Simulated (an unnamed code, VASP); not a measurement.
# Cross-check of Zr (Zirconium) between VASP and the unnamed code, part 2 of 2

One calculation is typed for both programs; each brings its own data sets. How far apart do they land? The structure shown comes from an earlier run, which isn't shown and may have moved the atoms alone.

VASP 6.6.1 and the unnamed code.

So far: The structure; the unnamed code: elastic constants, r2SCAN.

**3. VASP: elastic constants, r2SCAN**

Level of this step: r2SCAN; plane waves and PAW (Zr_sv) (VASP).

The same cell, functional, mesh and smearing now go to VASP, with its own data sets.

Lines of VASP's logs that name or quote its potential files are left out.

INCAR reads:

```
SYSTEM = Zr
PREC = Accurate
ENCUT = 550
EDIFF = 1E-08
NELM = 120
ISMEAR = 0
SIGMA = 0.1
LREAL = .FALSE.
ALGO = Normal
METAGGA = R2SCAN
LASPH = .TRUE.
NBANDS = 18
LORBIT = 11
LWAVE = .FALSE.
LCHARG = .FALSE.
ISIF = 3
IBRION = 6
NFREE = 2
POTIM = 0.015
NSW = 1
GGA_COMPAT = .FALSE.
LMIXTAU = .TRUE.
KPAR = 2
```

POSCAR reads:

```
Zr
1.0
    3.2449179751      0.0000000000      0.0000000000
   -1.6224589875      2.8101813996      0.0000000000
    0.0000000000      0.0000000000      5.1562828722
Zr
2
Direct
    0.3333333334      0.6666666668      0.2500000000
    0.6666666668      0.3333333334      0.7500000000
```

KPOINTS reads:

```
Automatic mesh
0
Gamma
12 12 8
0 0 0
```

PAW data sets: Zr_sv (PBE family, release 64).

Command:

```sh
$ mpirun -np 2 vasp_std
```

Numbers of over 12 decimals in the logs are rounded to 6 here.

The log of the run:

```text
[banner, memory and clock lines left out]
running    2 mpi-ranks, on    1 nodes
 distrk:  each k-point on    1 cores,    2 groups
 distr:  one band on    1 cores,    1 groups

 POSCAR found type information on POSCAR Zr
 POSCAR found :  1 types and       2 ions
|                                                                             |
|               ----> ADVICE to this user running VASP <----                  |
|                                                                             |
|     You enforced a specific xc type in the INCAR file but a different       |
|     [... a line on the potential file left out ...]
|     I HOPE YOU KNOW WHAT YOU ARE DOING!                                     |
|                                                                             |

 LDA part: xc-table for (None), standard interpolation
 POSCAR, INCAR and KPOINTS ok, starting setup
 FFT: planning ... GRIDC
 FFT: planning ... GRID_SOFT
 FFT: planning ... GRID
 WAVECAR not read
 entering main loop
       N       E                     dE             d eps       ncg     rms          rms(c)
DAV:   1     0.195331010735E+03    0.19533E+03   -0.14151E+04  3420   0.142E+03
DAV:   2    -0.390977909342E+02   -0.23443E+03   -0.23072E+03  4058   0.403E+02
DAV:   3    -0.583475856356E+02   -0.19250E+02   -0.19051E+02  6458   0.797E+01
DAV:   4    -0.589125572035E+02   -0.56497E+00   -0.56392E+00  3990   0.148E+01
DAV:   5    -0.589315113692E+02   -0.18954E-01   -0.18945E-01  5302   0.181E+00    0.178E+01
DAV:   6    -0.473589669332E+02    0.11573E+02   -0.10576E+01  4414   0.209E+01    0.453E+00
DAV:   7    -0.439157029971E+02    0.34433E+01   -0.16678E+00  3838   0.113E+01    0.133E+00
DAV:   8    -0.458985944168E+02   -0.19829E+01   -0.75827E-01  3616   0.942E+00    0.785E-01
DAV:   9    -0.449865518008E+02    0.91204E+00   -0.11416E+00  3428   0.952E+00    0.778E-01
DAV:  10    -0.448514634564E+02    0.13509E+00   -0.29236E-01  3746   0.391E+00    0.882E-01
DAV:  11    -0.454995187419E+02   -0.64806E+00   -0.37080E-01  3824   0.399E+00    0.388E-01
DAV:  12    -0.454953891675E+02    0.41296E-02   -0.20603E-02  4586   0.139E+00    0.299E-01
DAV:  13    -0.455035518119E+02   -0.81626E-02   -0.82807E-03  3492   0.894E-01    0.190E-01
DAV:  14    -0.455019606973E+02    0.15911E-02   -0.29724E-03  3534   0.573E-01    0.673E-02
[...]
DAV:  22    -0.455027329742E+02   -0.22537E-05   -0.10483E-06  3844   0.855E-03    0.161E-03
DAV:  23    -0.455027301791E+02    0.27951E-05   -0.24009E-07  3740   0.474E-03    0.484E-04
DAV:  24    -0.455027311535E+02   -0.97441E-06   -0.28058E-08  3768   0.130E-03    0.157E-04
DAV:  25    -0.455027303186E+02    0.83488E-06   -0.26180E-08  2824   0.145E-03    0.188E-04
DAV:  26    -0.455027308345E+02   -0.51587E-06   -0.33563E-09  1836   0.609E-04    0.980E-05
DAV:  27    -0.455027305219E+02    0.31256E-06   -0.10663E-09  1824   0.311E-04    0.811E-05
DAV:  28    -0.455027306039E+02   -0.81922E-07   -0.25416E-10  1810   0.122E-04    0.492E-05
DAV:  29    -0.455027306014E+02    0.24306E-08   -0.13620E-10  1800   0.891E-05
   1 F= -.45502731E+02 E0= -.45498838E+02  d E =-.778572E-02
[...]
12 F= -.45501578E+02 E0= -.45497625E+02  d E =-.790493E-02
[...]
13 F= -.45501578E+02 E0= -.45497625E+02  d E =-.790491E-02
[...]
14 F= -.45502569E+02 E0= -.45498661E+02  d E =-.781462E-02
[...]
15 F= -.45502569E+02 E0= -.45498662E+02  d E =-.781462E-02
[...]
16 F= -.45502362E+02 E0= -.45498469E+02  d E =-.778687E-02
 Finite differences progress:
  Degree of freedom:   8/  8
  Displacement:        1/  2
  Total:              15/ 16
 bond charge predicted
       N       E                     dE             d eps       ncg     rms          rms(c)
DAV:   1    -0.454602039336E+02    0.42158E-01   -0.30535E+00  4716   0.182E+01    0.186E-01
DAV:   2    -0.454986470452E+02   -0.38443E-01   -0.10360E-01  4872   0.306E+00    0.106E-01
DAV:   3    -0.454994804408E+02   -0.83340E-03   -0.37134E-02  4776   0.158E+00    0.836E-02
DAV:   4    -0.455019663412E+02   -0.24859E-02   -0.41391E-03  5008   0.536E-01    0.574E-02
DAV:   5    -0.455021516246E+02   -0.18528E-03   -0.90535E-04  5804   0.236E-01    0.115E-02
DAV:   6    -0.455023383259E+02   -0.18670E-03   -0.67375E-04  4902   0.229E-01    0.305E-03
DAV:   7    -0.455023398740E+02   -0.15481E-05   -0.13131E-04  4952   0.103E-01    0.246E-03
DAV:   8    -0.455023616186E+02   -0.21745E-04   -0.26378E-05  5194   0.431E-02    0.123E-03
DAV:   9    -0.455023615817E+02    0.36836E-07   -0.25556E-06  7282   0.119E-02    0.722E-04
DAV:  10    -0.455023617998E+02   -0.21805E-06   -0.18018E-06  5066   0.101E-02    0.171E-04
DAV:  11    -0.455023619456E+02   -0.14578E-06   -0.28411E-07  5090   0.474E-03    0.571E-05
DAV:  12    -0.455023619718E+02   -0.26273E-07   -0.68841E-09  3212   0.822E-04    0.285E-05
DAV:  13    -0.455023619565E+02    0.15377E-07   -0.27800E-09  2564   0.496E-04    0.957E-06
DAV:  14    -0.455023619650E+02   -0.84874E-08   -0.57953E-10  2488   0.208E-04
  17 F= -.45502362E+02 E0= -.45498469E+02  d E =-.778687E-02
 Finite differences progress:
  Degree of freedom:   8/  8
  Displacement:        2/  2
  Total:              16/ 16
```

OUTCAR, selected parts (step 3):

```text
ion  position               nearest neighbor table
   1  0.333  0.667  0.250-   2 3.19   2 3.19   2 3.19   2 3.19   2 3.19   2 3.19
   2  0.667  0.333  0.750-   1 3.19   1 3.19   1 3.19   1 3.19   1 3.19   1 3.19

  LATTYP: Found a hexagonal cell.
 ALAT       =     3.2449179751
 C/A-ratio  =     1.5890333475

 Subroutine GETGRP returns: Found 24 space group operations
 (whereof 12 operations were pure point group operations)

The static configuration has the point symmetry D_3d.
 The point group associated with its full space group is D_6h.

 Found     95 irreducible k-points:

   k-points           NKPTS =     95   k-points in BZ     NKDIM =     95   number of bands    NBANDS=     18

   dimension x,y,z NGX =    28 NGY =   28 NGZ =   40
   dimension x,y,z NGXF=    56 NGYF=   56 NGZF=   80

   ENCUT  =  550.0 eV  40.42 Ry    6.36 a.u.   6.20  6.20  9.86*2*pi/ulx,y,z

   NELECT =      24.0000    total number of electrons

 k-points in reciprocal lattice and weights: Automatic mesh
   0.00000000  0.00000000  0.00000000       0.001
   0.08333333  0.00000000  0.00000000       0.005
   0.16666667  0.00000000  0.00000000       0.005
   0.25000000 -0.00000000  0.00000000       0.005
   0.33333333  0.00000000  0.00000000       0.005
   0.41666667  0.00000000  0.00000000       0.005
   0.50000000 -0.00000000  0.00000000       0.003
   0.08333333  0.08333333  0.00000000       0.005
   0.16666667  0.08333333  0.00000000       0.010
[...]
0.33333333  0.25000000  0.50000000       0.010
   0.33333333  0.33333333  0.50000000       0.002

 average (electrostatic) potential at core
       1 -79.9800       2 -79.9800

 E-fermi :   8.9446

 k-point     1 :       0.0000    0.0000    0.0000
  band No.  band energies     occupation
    ...
      6     -18.4578      2.00000
      7     -18.4546      2.00000
      8     -18.4546      2.00000
      9       2.9378      2.00000
     10       5.7589      2.00000
     11       9.9024      0.00000
     12       9.9024      0.00000
     13       9.9325      0.00000
     14      10.1007      0.00000
     15      10.6426      0.00000
    ...

 k-point     2 :       0.0833    0.0000    0.0000
  band No.  band energies     occupation
    ...
      6     -18.5039      2.00000
      7     -18.4671      2.00000
      8     -18.4606      2.00000
      9       3.1386      2.00000
     10       5.9376      2.00000
     11       9.4376      0.00000
     12       9.5892      0.00000
     13      10.0873      0.00000
     14      10.4012      0.00000
     15      10.5020      0.00000
    ...

 k-point     3 :       0.1667    0.0000    0.0000
  band No.  band energies     occupation
    ...
      8     -18.4783      2.00000
      9       3.7042      2.00000
     10       6.3920      2.00000
     11       8.7729      1.98479
     12       8.8320      1.88866
     13      10.0521      0.00000
     14      10.6278      0.00000
     15      10.6922      0.00000
     16      10.7107      0.00000
     17      10.9403      0.00000
    ...

  Total        0.0012868      0.0012868     -0.0026359      0.0000000      0.0000000      0.0000000
  in kB        0.0438483      0.0438483     -0.0898186      0.0000000      0.0000000      0.0000000
  external PRESSURE =      -0.0007073 kB  Pullay stress =       0.0000000 kB

  energy-cutoff  :      550.00
  volume of cell :       47.02
      direct lattice vectors                 reciprocal lattice vectors
     3.244917975  0.000000000  0.000000000     0.308174200  0.177924457  0.000000000
    -1.622458987  2.810181400  0.000000000     0.000000000  0.355848914  0.000000000
     0.000000000  0.000000000  5.156282872     0.000000000  0.000000000  0.193938158

 POSITION                                       TOTAL-FORCE (eV/Angst)
 -----------------------------------------------------------------------------------
      0.00000      1.87345      1.27407         0.000000     -0.000000      0.049227
      1.62246      0.93673      3.86721        -0.000000      0.000000     -0.049227
 -----------------------------------------------------------------------------------
    total drift:                               -0.000001     -0.000001      0.000008

  FREE ENERGIE OF THE ION-ELECTRON SYSTEM (eV)
  ---------------------------------------------------
  free  energy   TOTEN  =       -45.5023619650 eV

  energy  without entropy=      -45.4945750980  energy(sigma->0) =      -45.49846853

  SYMMETRIZED ELASTIC MODULI (kBar)
 Direction    XX          YY          ZZ          XY          YZ          ZX
 --------------------------------------------------------------------------------
 XX        1641.3816    581.0789    625.3238      0.0000      0.0000      0.0000
 YY         581.0789   1641.3816    625.3238      0.0000      0.0000      0.0000
 ZZ         625.3238    625.3238   1646.9873      0.0000      0.0000     -0.0000
 XY           0.0000      0.0000      0.0000    530.1513     -0.0000      0.0000
 YZ           0.0000      0.0000      0.0000     -0.0000    348.1285      0.0000
 ZX           0.0000      0.0000     -0.0000     -0.0000      0.0000    348.1287
 --------------------------------------------------------------------------------

 Eigenvectors and eigenvalues of the dynamical matrix
 ----------------------------------------------------

   1 f  =    4.193133 THz    26.346229 2PiTHz  139.867848 cm-1    17.341395 meV
             X         Y         Z           dx          dy          dz
      0.000000  1.873454  1.289071    -0.000000   -0.000000    0.707107
      1.622459  0.936727  3.867212     0.000000    0.000000   -0.707107

   2 f  =    2.774843 THz    17.434852 2PiTHz   92.558795 cm-1    11.475823 meV
             X         Y         Z           dx          dy          dz
      0.000000  1.873454  1.289071     0.623499    0.333540    0.000000
      1.622459  0.936727  3.867212    -0.623499   -0.333540   -0.000000

   3 f  =    2.774843 THz    17.434852 2PiTHz   92.558795 cm-1    11.475823 meV
             X         Y         Z           dx          dy          dz
      0.000000  1.873454  1.289071     0.333540   -0.623499   -0.000000
      1.622459  0.936727  3.867212    -0.333540    0.623499    0.000000

   4 f  =    0.000000 THz     0.000000 2PiTHz    0.000002 cm-1     0.000000 meV
             X         Y         Z           dx          dy          dz
      0.000000  1.873454  1.289071    -0.100861    0.535313    0.450851
      1.622459  0.936727  3.867212    -0.100861    0.535313    0.450851

   5 f  =    0.000000 THz     0.000000 2PiTHz    0.000001 cm-1     0.000000 meV
             X         Y         Z           dx          dy          dz
      0.000000  1.873454  1.289071     0.253143   -0.396765    0.527727
      1.622459  0.936727  3.867212     0.253143   -0.396765    0.527727

   6 f  =    0.000000 THz     0.000000 2PiTHz    0.000001 cm-1     0.000000 meV
             X         Y         Z           dx          dy          dz
      0.000000  1.873454  1.289071     0.652492    0.236679   -0.135047
      1.622459  0.936727  3.867212     0.652492    0.236679   -0.135047

 ELASTIC MODULI CONTR FROM IONIC RELAXATION (kBar)
 Direction    XX          YY          ZZ          XY          YZ          ZX
 --------------------------------------------------------------------------------
 XX        -149.8147    149.8147     -0.0000     -0.0000      0.0000      0.0000
 YY         149.8147   -149.8147      0.0000     -0.0000     -0.0000     -0.0000
 ZZ          -0.0000      0.0000     -0.0000      0.0000      0.0000      0.0000
 XY          -0.0000     -0.0000      0.0000   -149.8147      0.0000      0.0000
 YZ           0.0000     -0.0000      0.0000      0.0000     -0.0000     -0.0000
 ZX           0.0000     -0.0000      0.0000      0.0000     -0.0000     -0.0000
 --------------------------------------------------------------------------------

 TOTAL ELASTIC MODULI (kBar)
 Direction    XX          YY          ZZ          XY          YZ          ZX
 --------------------------------------------------------------------------------
 XX        1491.5669    730.8936    625.3238      0.0000      0.0000      0.0000
 YY         730.8936   1491.5669    625.3238      0.0000     -0.0000      0.0000
 ZZ         625.3238    625.3238   1646.9873      0.0000      0.0000     -0.0000
 XY           0.0000      0.0000      0.0000    380.3367     -0.0000      0.0000
 YZ           0.0000     -0.0000      0.0000     -0.0000    348.1285      0.0000
 ZX           0.0000      0.0000     -0.0000     -0.0000      0.0000    348.1287
 --------------------------------------------------------------------------------

 total charge
# of ion       s       p       d       tot
------------------------------------------
    1        2.225   5.968   1.570   9.764
    2        2.225   5.968   1.570   9.764
--------------------------------------------------
tot          4.450  11.936   3.141  19.527

[... 3 further parts left out ...]
```

CONTCAR:

```
Zr
   1.00000000000000
     3.2449179750999999    0.0000000000000000    0.0000000000000000
    -1.6224589874999999    2.8101813995999998    0.0000000000000000
     0.0000000000000000    0.0000000000000000    5.1562828722000003
  Zr
     2
Direct
     0.3333333333999988    0.6666666667999976    0.2470909276368696
     0.6666666667999976    0.3333333333999988    0.7500000000000000
```

Levels, forces or a CONTCAR printed for this step are those of its last displaced cell, not of the structure at rest.

**4. Side by side**

Known differences besides the potentials themselves: VASP keeps PBE cores, the unnamed code makes them for the functional; the cutoff is 500 eV in the unnamed code and 550 eV in VASP; VASP takes each elastic constant from one size of strain, the unnamed code from those that its log lists. Total energies have different zeros and are not compared.

The two programs side by side:

| quantity | unnamed code | VASP | difference |
| --- | --- | --- | --- |
| C11 (GPa) | 148.8 | 149.2 | -0.23 % |
| C22 (GPa) | 148.8 | 149.2 | -0.23 % |
| C33 (GPa) | 165.2 | 164.7 | +0.29 % |
| C12 (GPa) | 73.3 | 73.1 | +0.34 % |
| C13 (GPa) | 62.6 | 62.5 | +0.12 % |
| C23 (GPa) | 62.6 | 62.5 | +0.12 % |
| C44 (GPa) | 34.7 | 34.8 | -0.25 % |
| C55 (GPa) | 34.7 | 34.8 | -0.25 % |
| C66 (GPa) | 37.7 | 38.0 | -0.78 % |

**5. Results**

* difference in C66 (elastic constants, r2SCAN): -0.78 %

In words: The difference in C66 is -0.78 % (elastic constants, r2SCAN), within the 5 % picked in this series as the mark of a large difference. Such differences can come from data sets, numerical settings and the points named under the comparisons, not from the functional's error against experiment.

[Lines on the potential files, build, host, timing and source positions are cut from VASP's logs without a mark.]

[Logs are printed without paths, hosts, clocks, repeated set-up lines and the standing remarks that a program may print on its own settings, such as how far it seeks lower states.]

[Hosts, paths, dates, database ids (printed as entryN), source tags and the programs' standing remarks are cut or masked in the printed files.]

[VASP runs that did not converge can be left out without a line of their own.]
